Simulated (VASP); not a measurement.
Input of a VASP 6.6.1 run:

The input INCAR:

```
ALGO = Normal
DIPOL = 0.5 0.5 0.500
EDIFF = 1E-7
ENCUT = 520
GGA = PE
IDIPOL = 3
ISIF = 2
ISMEAR = -1
LASPH = T
LCHARG = T
LDIPOL = T
LELF = T
LREAL = F
LVACPOTAV = T
LVHAR = T
LWAVE = F
NBANDS = 34
NELM = 100
PREC = Accurate
SIGMA = 0.05
```

Contents of KPOINTS:

```
k-points
0
Gamma
  11 11 1
```

Contents of POSCAR:

```
Ag2Pd3
1.0
    2.8140808407      0.0000000000      0.0000000000
   -1.4070404203      2.4370654964      0.0000000000
    0.0000000000      0.0000000000     24.3579816200
Pd Ag
3 2
Direct
    0.6666666700      0.3333333400      0.3079072855
    0.6666666700      0.3333333400      0.5000000000
    0.6666666700      0.3333333400      0.6920927145
    0.0000000000      0.0000000000      0.4039536427
    0.0000000000      0.0000000000      0.5960463573
```

Potentials or basis: VASP PAW PBE potentials, release 64 (Pd, Ag).

Run with:

```sh
$ cat potpaw_PBE.64/Pd/POTCAR potpaw_PBE.64/Ag/POTCAR > POTCAR
$ mpirun -np 1 vasp_std > vasp.out
```

Problem. What does it give for the work function of the lower face?

Solution. 5.37 eV.

Problem. What does it give for the largest force?

Solution. 0.108 eV/Å.

Forces in eV/Å, atoms in the order of the input:
```
Pd   0.000  0.000 -0.015
Pd   0.000  0.000  0.000
Pd   0.000  0.000  0.015
Ag   0.000  0.000 -0.108
Ag   0.000  0.000  0.108
```

The PBE single point behind this (5 atoms in its input) took 1.8 min (wall time) on one MPI rank of AMD EPYC 9R45 (Zen 5). The host was shared, so the time is rough.
